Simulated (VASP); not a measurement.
# Pd (Palladium): free energy less that at the narrowest width against gaussian width σ, fitted and tested on a withheld row

System: Pd (Palladium), 1 Pd in the cell, space group Fm-3m. From the study “How k-mesh and smearing change a VASP run on Pd (Palladium)”.

Method: convergence of LDA results with the smearing; plane waves and PAW (VASP 6.6.1). Forces vanish by symmetry in this cell, so the series can't test them.

One cell and one 10×10×10 mesh.

The table, with one value held back:

```
Gaussian width σ (eV)  free energy less that at the narrowest width (meV/atom)
                 0.01                                                     0.00
                 0.05                                                    -0.95
                  0.1                                                    -3.90
                  0.2                                                        ?
                  0.5                                                   -98.78
```

Q: What free energy less that at the narrowest width should the row at gaussian width σ = 0.2 eV hold? Fit a suitable law to the other rows.

**Law.** In a metal whose density of states N is smooth at the Fermi level, smearing lowers the free energy by N σ²/4; the slope and curvature of N add a term in σ⁴, so the fit is a parabola in s = σ². In symbols, F = c0 + c1 s + c2 s², with free energy less that at the narrowest width in meV/atom.

**Fit.** Least squares on 4 rows gives c0 = 0.037229, c1 = -393.733 and c2 = -6.1441.

```
Gaussian width σ (eV)         s  computed      fit  computed − fit
                 0.01  1.000e-4      0.00   -0.002           0.002
                 0.05    0.0025     -0.95   -0.947          -0.003
                  0.1      0.01     -3.90   -3.901           0.001
                  0.5      0.25    -98.78  -98.780           0.000
```

The linear term gives N = 1.6 states per eV and atom, an average over the width; on a finite mesh the narrowest widths see single levels, not a smooth N.

**Prediction.** At gaussian width σ = 0.2 eV, s = 0.04, so the law predicts -15.722 meV/atom. The computed value is -17.55 meV/atom, 1.828 below the prediction. The row lies between fitted rows, so this is an interpolation.

So the prediction fails: the law follows the fitted rows but not this one.

Wall times in the study that this comes from, which may hold more runs than are used here (VASP, SCF, LDA, Pd, 1 atom, cutoff 400 eV), all on 2 MPI ranks of AMD EPYC 7571, shared host:

| k-mesh | runs | wall time |
| --- | --- | --- |
| 3×3×3 | 1 | 2 s |
| 4×4×4 | 1 | 2.8 s |
| 5×5×5 | 1 | 3.2 s |
| 7×7×7 | 1 | 4.4 s |
| 8×8×8 | 1 | 4.4 s |
| 12×12×12 | 1 | 8.4 s |
| 14×14×14 | 1 | 11 s |
| 18×18×18 | 1 | 17 s |
| 10×10×10 | 11 | 5.6 to 7 s each |

[Lines on the potential files, build, host, timing and source positions are cut from VASP's logs without a mark.]

[Logs are printed without paths, hosts, clocks, repeated set-up lines and the standing remarks that a program may print on its own settings, such as how far it seeks lower states.]

[Hosts, paths, dates, database ids (printed as entryN), source tags and the programs' standing remarks are cut or masked in the printed files.]

[A measured line is paired with the nearest computed mode of its activity, which favours agreement.]

[In band tables of VASP the shares of atoms and orbitals are scaled to a sum of 1 inside the atoms' spheres.]
